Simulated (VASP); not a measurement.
# Vibrations of MoSe2: a test of the settings

Aim: test the modes of MoSe2 against the numerical settings. The starting structure is a cell with measured lattice constants from the literature and the atomic positions of a computed structure of the Materials Project.

Calculated with VASP 6.6.1; Kohn-Sham DFT with plane waves and PAW; LDA.

### Step 1. Set-up

It takes space group P6_3/mmc (No. 194, hexagonal). Conventional cell: a = 3.288 Å, b = 3.288 Å, c = 12.925 Å, α = 90.00°, β = 90.00°, γ = 120.00°. Mo has 6 Se at 2.47 Å nearest. Nearest to Se lie 3 Mo at 2.47 Å. Farther neighbours and most contacts between anions are not listed.

Coordinates:

```cif
data_structure
_symmetry_space_group_name_H-M 'P6_3/mmc'
_symmetry_Int_Tables_number 194
_cell_length_a 3.2875
_cell_length_b 3.2875
_cell_length_c 12.9255
_cell_angle_alpha 90.000
_cell_angle_beta 90.000
_cell_angle_gamma 120.000
_cell_volume 120.98
loop_
_atom_site_label
_atom_site_type_symbol
_atom_site_symmetry_multiplicity
_atom_site_Wyckoff_symbol
_atom_site_fract_x
_atom_site_fract_y
_atom_site_fract_z
_atom_site_occupancy
Mo1 Mo 2 c 0.33333 0.66667 0.25000 1
Se1 Se 4 f 0.66667 0.33333 0.12778 1
```

### Step 2. Reference modes

The cell comes from a relaxation at this level, not shown (116.65 Å³).

File INCAR:

```
SYSTEM = MoSe2
PREC = Accurate
ENCUT = 450
EDIFF = 1E-08
NELM = 100
ISMEAR = 0
SIGMA = 0.03
LREAL = .FALSE.
ALGO = Normal
GGA = CA
NBANDS = 32
LASPH = .TRUE.
LORBIT = 11
LWAVE = .FALSE.
LCHARG = .FALSE.
KPAR = 8
IBRION = 6
NFREE = 2
POTIM = 0.015
NSW = 1
ISIF = 2
```

File POSCAR:

```
MoSe2
1.0
    3.2514595551      0.0000000000      0.0000000000
   -1.6257297776      2.8158465741      0.0000000000
    0.0000000000      0.0000000000     12.7404336509
Mo Se
2 4
Direct
    0.3333333333      0.6666666667      0.2500000000
    0.6666666667      0.3333333333      0.7500000000
    0.6666666667      0.3333333333      0.1196686520
    0.3333333333      0.6666666667      0.6196686520
    0.6666666667      0.3333333333      0.3803313480
    0.3333333333      0.6666666667      0.8803313480
```

File KPOINTS:

```
Automatic mesh
0
Gamma
9 9 2
0 0 0
```

The projector-augmented-wave data sets are Mo_sv and Se (LDA family, release 64).

Started as:

```console
$ mpirun -np 8 vasp_std
```

What it wrote:

```text
[banner, memory and clock lines left out]
running    8 mpi-ranks, on    1 nodes
 distrk:  each k-point on    1 cores,    8 groups
 distr:  one band on    1 cores,    1 groups

 POSCAR found type information on POSCAR MoSe
 POSCAR found :  2 types and       6 ions
|                                                                             |
|           W    W    AA    RRRRR   N    N  II  N    N   GGGG   !!!           |
|           W    W   A  A   R    R  NN   N  II  NN   N  G    G  !!!           |
|           W    W  A    A  R    R  N N  N  II  N N  N  G       !!!           |
|           W WW W  AAAAAA  RRRRR   N  N N  II  N  N N  G  GGG   !            |
|           WW  WW  A    A  R   R   N   NN  II  N   NN  G    G                |
|           W    W  A    A  R    R  N    N  II  N    N   GGGG   !!!           |
|                                                                             |
|     For optimal performance we recommend to set                             |
|       NCORE = 2 up to number-of-cores-per-socket                            |
|     NCORE specifies how many cores store one orbital (NPAR=cpu/NCORE).      |
|     This setting can greatly improve the performance of VASP for DFT.       |
|     The default, NCORE=1 might be grossly inefficient on modern             |
|     multi-core architectures or massively parallel machines. Do your        |
|     Unfortunately you need to use the default for GW and RPA                |
|     calculations (for HF NCORE is supported but not extensively tested      |
|     yet).                                                                   |
|                                                                             |

 LDA part: xc-table for (Slater(with rela. corr.)+CA(PZ))
 , standard interpolation
 POSCAR, INCAR and KPOINTS ok, starting setup
 FFT: planning ... GRIDC
 FFT: planning ... GRID_SOFT
 FFT: planning ... GRID
 WAVECAR not read
 entering main loop
       N       E                     dE             d eps       ncg     rms          rms(c)
DAV:   1     0.423737734943E+03    0.42374E+03   -0.26896E+04  1736   0.136E+03
DAV:   2    -0.226933090560E+02   -0.44643E+03   -0.43553E+03  1888   0.371E+02
DAV:   3    -0.468209508153E+02   -0.24128E+02   -0.23937E+02  1928   0.747E+01
DAV:   4    -0.472783814713E+02   -0.45743E+00   -0.45599E+00  1800   0.102E+01
DAV:   5    -0.472876269825E+02   -0.92455E-02   -0.92431E-02  1984   0.124E+00    0.273E+01
DAV:   6    -0.459449351751E+02    0.13427E+01   -0.12632E+01  1752   0.206E+01    0.744E+00
DAV:   7    -0.456093627136E+02    0.33557E+00   -0.78172E+00  1688   0.143E+01    0.718E+00
DAV:   8    -0.452711787504E+02    0.33818E+00   -0.12367E+00  1792   0.634E+00    0.172E+00
DAV:   9    -0.452727285569E+02   -0.15498E-02   -0.10986E-01  1960   0.158E+00    0.838E-01
DAV:  10    -0.452680488039E+02    0.46798E-02   -0.23911E-02  1920   0.960E-01    0.958E-02
DAV:  11    -0.452681155423E+02   -0.66738E-04   -0.87433E-04  1888   0.160E-01    0.416E-02
DAV:  12    -0.452681043615E+02    0.11181E-04   -0.62263E-05  1896   0.421E-02    0.231E-02
DAV:  13    -0.452681026984E+02    0.16631E-05   -0.38962E-05  1984   0.338E-02    0.143E-02
DAV:  14    -0.452681020916E+02    0.60675E-06   -0.47350E-06  1848   0.133E-02    0.127E-03
DAV:  15    -0.452681021400E+02   -0.48344E-07   -0.25971E-07  1904   0.205E-03    0.173E-03
DAV:  16    -0.452681021179E+02    0.22015E-07   -0.11927E-07  1944   0.199E-03    0.222E-04
DAV:  17    -0.452681021186E+02   -0.61391E-09   -0.34913E-09  1120   0.365E-04
   1 F= -.45268102E+02 E0= -.45268102E+02  d E =-.132648E-11
[... from here on, the cycles between the ionic steps are left out ...]
   2 F= -.45266037E+02 E0= -.45266037E+02  d E =-.332079E-12
   3 F= -.45266037E+02 E0= -.45266037E+02  d E =-.332263E-12
   4 F= -.45264982E+02 E0= -.45264982E+02  d E =-.257918E-11
   5 F= -.45264982E+02 E0= -.45264982E+02  d E =-.257983E-11
   6 F= -.45267114E+02 E0= -.45267114E+02  d E =-.684662E-12
   7 F= -.45267114E+02 E0= -.45267114E+02  d E =-.684462E-12
   8 F= -.45266284E+02 E0= -.45266284E+02  d E =-.928547E-13
 Finite differences progress:
  Degree of freedom:   4/  4
  Displacement:        1/  2
  Total:               7/  8
 bond charge predicted
       N       E                     dE             d eps       ncg     rms          rms(c)
DAV:   1    -0.452645748399E+02    0.17094E-02   -0.80657E-01  1536   0.312E+00    0.482E-01
DAV:   2    -0.452664673373E+02   -0.18925E-02   -0.25058E-02  1920   0.618E-01    0.283E-01
DAV:   3    -0.452664072779E+02    0.60059E-04   -0.37602E-04  1624   0.115E-01    0.154E-01
DAV:   4    -0.452663900639E+02    0.17214E-04   -0.13208E-04  1912   0.560E-02    0.312E-02
DAV:   5    -0.452663848308E+02    0.52331E-05   -0.57836E-05  1960   0.468E-02    0.114E-02
DAV:   6    -0.452663833817E+02    0.14492E-05   -0.79008E-06  1912   0.156E-02    0.418E-03
DAV:   7    -0.452663832567E+02    0.12503E-06   -0.72586E-07  1808   0.402E-03    0.238E-03
DAV:   8    -0.452663832433E+02    0.13400E-07   -0.16450E-07  1664   0.231E-03    0.551E-04
DAV:   9    -0.452663832431E+02    0.15370E-09   -0.24792E-08  1360   0.804E-04
   9 F= -.45266383E+02 E0= -.45266383E+02  d E =-.291564E-54
 Finite differences progress:
  Degree of freedom:   4/  4
  Displacement:        2/  2
  Total:               8/  8
```

Elapsed: 2.5 min, on 8 MPI ranks of AMD EPYC 7R43, shared host; peak memory 3.5 GiB; 19 min of CPU time.

The logs omit lines about the potential files and the build; timing stands in the text.

Parts of OUTCAR (step 2):

```text
ion  position               nearest neighbor table
   1  0.333  0.667  0.250-   3 2.51   5 2.51   3 2.51   5 2.51   3 2.51   5 2.51
   2  0.667  0.333  0.750-   4 2.51   6 2.51   4 2.51   6 2.51   4 2.51   6 2.51
   3  0.667  0.333  0.120-   1 2.51   1 2.51   1 2.51
   4  0.333  0.667  0.620-   2 2.51   2 2.51   2 2.51
   5  0.667  0.333  0.380-   1 2.51   1 2.51   1 2.51
   6  0.333  0.667  0.880-   2 2.51   2 2.51   2 2.51

  LATTYP: Found a hexagonal cell.
 ALAT       =     3.2514595551
 C/A-ratio  =     3.9183737134

 Subroutine GETGRP returns: Found 24 space group operations
 (whereof 12 operations were pure point group operations)

The static configuration has the point symmetry D_3d.
 The point group associated with its full space group is D_6h.

 Found     24 irreducible k-points:

   k-points           NKPTS =     24   k-points in BZ     NKDIM =     24   number of bands    NBANDS=     32

   dimension x,y,z NGX =    24 NGY =   24 NGZ =   90
   dimension x,y,z NGXF=    48 NGYF=   48 NGZF=  180

   ENCUT  =  450.0 eV  33.07 Ry    5.75 a.u.   5.62  5.62 22.04*2*pi/ulx,y,z

   NELECT =      52.0000    total number of electrons

 k-points in reciprocal lattice and weights: Automatic mesh
   0.00000000  0.00000000  0.00000000       0.006
   0.11111111 -0.00000000  0.00000000       0.037
   0.22222222 -0.00000000  0.00000000       0.037
   0.33333333  0.00000000  0.00000000       0.037
   0.44444444 -0.00000000  0.00000000       0.037
   0.11111111  0.11111111  0.00000000       0.037
   0.22222222  0.11111111  0.00000000       0.074
   0.33333333  0.11111111  0.00000000       0.074
   0.44444444  0.11111111  0.00000000       0.037
[...]
0.33333333  0.22222222  0.50000000       0.074
   0.33333333  0.33333333  0.50000000       0.012

 average (electrostatic) potential at core
       1 -74.9987       2 -75.0013       3 -57.6768       4 -57.6834       5 -57.6740
       6 -57.6859

 E-fermi :   7.2120

 k-point     1 :       0.0000    0.0000    0.0000
  band No.  band energies     occupation
    ...
     22       5.3921      2.00000
     23       5.3921      2.00000
     24       5.6147      2.00000
     25       6.1636      2.00000
     26       6.8884      2.00000
     27       9.4314      0.00000
     28       9.4314      0.00000
     29       9.5130      0.00000
     30       9.5130      0.00000
     31       9.6070      0.00000
    ...

 k-point     2 :       0.1111   -0.0000    0.0000
  band No.  band energies     occupation
    ...
     22       5.1165      2.00000
     23       5.3514      2.00000
     24       5.6644      2.00000
     25       6.3342      2.00000
     26       6.5802      2.00000
     27       9.0120      0.00000
     28       9.0631      0.00000
     29       9.1573      0.00000
     30       9.2633      0.00000
     31       9.3132      0.00000
    ...

 k-point     3 :       0.2222   -0.0000    0.0000
  band No.  band energies     occupation
    ...
     22       4.9348      2.00000
     23       5.0183      2.00000
     24       5.5942      2.00000
     25       5.7643      2.00000
     26       5.8017      2.00000
     27       8.0906      0.00000
     28       8.7870      0.00000
     29       8.8165      0.00000
     30       8.9561      0.00000
     31       9.1031      0.00000
    ...

  Total       -0.1500296     -0.1500296     -0.4052150      0.0000000      0.0000000     -0.0000000
  in kB       -2.0607053     -2.0607053     -5.5657613      0.0000000      0.0000000     -0.0000000
  external PRESSURE =      -3.2290573 kB  Pullay stress =       0.0000000 kB

  energy-cutoff  :      450.00
  volume of cell :      116.65
      direct lattice vectors                 reciprocal lattice vectors
     3.251459555  0.000000000  0.000000000     0.307554187  0.177566493  0.000000000
    -1.625729778  2.815846574  0.000000000     0.000000000  0.355132985  0.000000000
     0.000000000  0.000000000 12.740433651     0.000000000  0.000000000  0.078490264

 POSITION                                       TOTAL-FORCE (eV/Angst)
 -----------------------------------------------------------------------------------
     -0.00000      1.87723      3.18511        -0.000000      0.000000     -0.201520
      1.62573      0.93862      9.55533        -0.000000      0.000000      0.000393
      1.62573      0.93862      1.50963         0.000000     -0.000000      0.229615
     -0.00000      1.87723      7.89485         0.000000     -0.000000     -0.002805
      1.62573      0.93862      4.84559         0.000000      0.000000     -0.023128
     -0.00000      1.87723     11.21580         0.000000     -0.000000     -0.002555
 -----------------------------------------------------------------------------------
    total drift:                                0.000000      0.000000      0.000221

  FREE ENERGIE OF THE ION-ELECTRON SYSTEM (eV)
  ---------------------------------------------------
  free  energy   TOTEN  =       -45.2663832431 eV

  energy  without entropy=      -45.2663832431  energy(sigma->0) =      -45.26638324

 Eigenvectors and eigenvalues of the dynamical matrix
 ----------------------------------------------------

   1 f  =   10.690002 THz    67.167263 2PiTHz  356.580081 cm-1    44.210276 meV
             X         Y         Z           dx          dy          dz
     -0.000000  1.877231  3.185108    -0.000000   -0.000000    0.557094
      1.625730  0.938616  9.555325    -0.000000   -0.000000   -0.557094
      1.625730  0.938616  1.524631     0.000000    0.000000   -0.307934
     -0.000000  1.877231  7.894847     0.000000    0.000000    0.307934
      1.625730  0.938616  4.845586     0.000000    0.000000   -0.307934
     -0.000000  1.877231 11.215803     0.000000    0.000000    0.307934

   2 f  =   10.582685 THz    66.492969 2PiTHz  353.000364 cm-1    43.766447 meV
             X         Y         Z           dx          dy          dz
     -0.000000  1.877231  3.185108    -0.000000   -0.000000    0.557712
      1.625730  0.938616  9.555325     0.000000    0.000000    0.557712
      1.625730  0.938616  1.524631     0.000000    0.000000   -0.307374
     -0.000000  1.877231  7.894847    -0.000000   -0.000000   -0.307374
      1.625730  0.938616  4.845586     0.000000    0.000000   -0.307374
     -0.000000  1.877231 11.215803    -0.000000   -0.000000   -0.307374

   3 f  =    8.653405 THz    54.370946 2PiTHz  288.646516 cm-1    35.787591 meV
             X         Y         Z           dx          dy          dz
     -0.000000  1.877231  3.185108     0.371153   -0.416295    0.000000
      1.625730  0.938616  9.555325     0.371153   -0.416295    0.000000
      1.625730  0.938616  1.524631    -0.204543    0.229421    0.000000
     -0.000000  1.877231  7.894847    -0.204543    0.229421    0.000000
      1.625730  0.938616  4.845586    -0.204543    0.229421   -0.000000
     -0.000000  1.877231 11.215803    -0.204543    0.229421   -0.000000

   4 f  =    8.653405 THz    54.370946 2PiTHz  288.646516 cm-1    35.787591 meV
             X         Y         Z           dx          dy          dz
     -0.000000  1.877231  3.185108     0.416295    0.371153    0.000000
      1.625730  0.938616  9.555325     0.416295    0.371153    0.000000
      1.625730  0.938616  1.524631    -0.229421   -0.204543   -0.000000
     -0.000000  1.877231  7.894847    -0.229421   -0.204543   -0.000000
      1.625730  0.938616  4.845586    -0.229421   -0.204543    0.000000
     -0.000000  1.877231 11.215803    -0.229421   -0.204543    0.000000

   5 f  =    8.647017 THz    54.330808 2PiTHz  288.433428 cm-1    35.761171 meV
             X         Y         Z           dx          dy          dz
     -0.000000  1.877231  3.185108    -0.371695    0.416906    0.000000
      1.625730  0.938616  9.555325     0.371695   -0.416906    0.000000
      1.625730  0.938616  1.524631     0.204048   -0.228868    0.000000
     -0.000000  1.877231  7.894847    -0.204048    0.228868    0.000000
      1.625730  0.938616  4.845586     0.204048   -0.228868    0.000000
     -0.000000  1.877231 11.215803    -0.204048    0.228868   -0.000000

   6 f  =    8.647017 THz    54.330808 2PiTHz  288.433428 cm-1    35.761171 meV
             X         Y         Z           dx          dy          dz
     -0.000000  1.877231  3.185108    -0.416906   -0.371695    0.000000
      1.625730  0.938616  9.555325     0.416906    0.371695   -0.000000
      1.625730  0.938616  1.524631     0.228868    0.204048    0.000000
     -0.000000  1.877231  7.894847    -0.228868   -0.204048   -0.000000
      1.625730  0.938616  4.845586     0.228868    0.204048    0.000000
     -0.000000  1.877231 11.215803    -0.228868   -0.204048    0.000000

   7 f  =    7.386978 THz    46.413751 2PiTHz  246.403057 cm-1    30.550072 meV
             X         Y         Z           dx          dy          dz
     -0.000000  1.877231  3.185108     0.000000   -0.000000   -0.000000
      1.625730  0.938616  9.555325    -0.000000   -0.000000    0.000000
      1.625730  0.938616  1.524631    -0.000000    0.000000   -0.500000
     -0.000000  1.877231  7.894847     0.000000    0.000000   -0.500000
      1.625730  0.938616  4.845586     0.000000   -0.000000    0.500000
     -0.000000  1.877231 11.215803    -0.000000   -0.000000    0.500000

   8 f  =    7.290880 THz    45.809952 2PiTHz  243.197591 cm-1    30.152645 meV
             X         Y         Z           dx          dy          dz
     -0.000000  1.877231  3.185108    -0.000000    0.000000    0.000000
      1.625730  0.938616  9.555325    -0.000000   -0.000000    0.000000
      1.625730  0.938616  1.524631     0.000000   -0.000000    0.500000
     -0.000000  1.877231  7.894847     0.000000    0.000000   -0.500000
      1.625730  0.938616  4.845586    -0.000000    0.000000   -0.500000
     -0.000000  1.877231 11.215803    -0.000000   -0.000000    0.500000

   9 f  =    5.117669 THz    32.155261 2PiTHz  170.707055 cm-1    21.164968 meV
             X         Y         Z           dx          dy          dz
     -0.000000  1.877231  3.185108     0.000000   -0.000000   -0.000000
      1.625730  0.938616  9.555325    -0.000000    0.000000   -0.000000
      1.625730  0.938616  1.524631     0.332730   -0.373216   -0.000000
     -0.000000  1.877231  7.894847     0.332730   -0.373216   -0.000000
      1.625730  0.938616  4.845586    -0.332730    0.373216    0.000000
     -0.000000  1.877231 11.215803    -0.332730    0.373216    0.000000

  10 f  =    5.117669 THz    32.155261 2PiTHz  170.707055 cm-1    21.164968 meV
             X         Y         Z           dx          dy          dz
     -0.000000  1.877231  3.185108    -0.000000    0.000000   -0.000000
      1.625730  0.938616  9.555325    -0.000000    0.000000    0.000000
      1.625730  0.938616  1.524631    -0.373216   -0.332730    0.000000
     -0.000000  1.877231  7.894847    -0.373216   -0.332730   -0.000000
      1.625730  0.938616  4.845586     0.373216    0.332730    0.000000
     -0.000000  1.877231 11.215803     0.373216    0.332730    0.000000

  11 f  =    5.065006 THz    31.824370 2PiTHz  168.950406 cm-1    20.947171 meV
             X         Y         Z           dx          dy          dz
     -0.000000  1.877231  3.185108    -0.000000    0.000000    0.000000
      1.625730  0.938616  9.555325    -0.000000    0.000000    0.000000
      1.625730  0.938616  1.524631    -0.332733    0.373214    0.000000
     -0.000000  1.877231  7.894847     0.332733   -0.373214   -0.000000
      1.625730  0.938616  4.845586     0.332733   -0.373214   -0.000000
     -0.000000  1.877231 11.215803    -0.332733    0.373214    0.000000

  12 f  =    5.065006 THz    31.824370 2PiTHz  168.950406 cm-1    20.947171 meV
             X         Y         Z           dx          dy          dz
     -0.000000  1.877231  3.185108     0.000000    0.000000    0.000000
      1.625730  0.938616  9.555325     0.000000    0.000000    0.000000
      1.625730  0.938616  1.524631     0.373214    0.332733   -0.000000
     -0.000000  1.877231  7.894847    -0.373214   -0.332733   -0.000000
      1.625730  0.938616  4.845586    -0.373214   -0.332733   -0.000000
     -0.000000  1.877231 11.215803     0.373214    0.332733    0.000000

  13 f  =    1.370339 THz     8.610097 2PiTHz   45.709604 cm-1     5.667266 meV
             X         Y         Z           dx          dy          dz
     -0.000000  1.877231  3.185108     0.000000   -0.000000   -0.435484
      1.625730  0.938616  9.555325     0.000000    0.000000    0.435484
      1.625730  0.938616  1.524631     0.000000   -0.000000   -0.393925
     -0.000000  1.877231  7.894847     0.000000    0.000000    0.393925
      1.625730  0.938616  4.845586     0.000000   -0.000000   -0.393925
     -0.000000  1.877231 11.215803     0.000000    0.000000    0.393925
    [... 42 further lines ...]
     -0.000000  1.877231  7.894847    -0.393854   -0.020177    0.000000
      1.625730  0.938616  4.845586    -0.393854   -0.020177    0.000000
     -0.000000  1.877231 11.215803    -0.393854   -0.020177    0.000000

 ELASTIC MODULI CONTR FROM IONIC RELAXATION (kBar)
 Direction    XX          YY          ZZ          XY          YZ          ZX
 --------------------------------------------------------------------------------
 XX        -395.3711   -235.7470   -849.3520      0.0000      0.0000      0.0000
 YY        -235.7470   -395.3711   -849.3520      0.0000     -0.0000      0.0000
 ZZ        -849.3520   -849.3520  -2286.0976      0.0000      0.0000      0.0000
 XY           0.0000      0.0000      0.0000    -79.8121      0.0000      0.0000
 YZ          -0.0000      0.0000      0.0000      0.0000  -1131.8430      0.0000
 ZX           0.0000     -0.0000      0.0000     -0.0000      0.0000  -1131.8430
 --------------------------------------------------------------------------------

 total charge
# of ion       s       p       d       tot
------------------------------------------
    1        2.284   6.196   4.007  12.487
    2        2.284   6.196   4.007  12.487
    3        1.483   2.338   0.069   3.891
    4        1.483   2.338   0.069   3.891
    5        1.483   2.338   0.069   3.891
    6        1.483   2.338   0.069   3.891
--------------------------------------------------
tot         10.501  21.745   8.291  40.536

[... 3 further parts left out ...]
```

The last energy, forces, stress and levels in OUTCAR belong to the last displaced cell, not to the cell of POSCAR.

Reference: the zone-centre modes are B1g (2) 356.6, A2u 353.0, A1g 246.4, B2u 243.2, E1g 170.7, E2u 169.0, B1g (1) 45.7, E2g 28.8 cm⁻¹ (levels within 1 cm⁻¹ of another are left out).

[end of part 1 of 2]

[Lines on the potential files, build, host, timing and source positions are cut from VASP's logs without a mark.]

[Logs are printed without paths, hosts, clocks, repeated set-up lines and the standing remarks that a program may print on its own settings, such as how far it seeks lower states.]

[Hosts, paths, dates, database ids (printed as entryN), source tags and the programs' standing remarks are cut or masked in the printed files.]
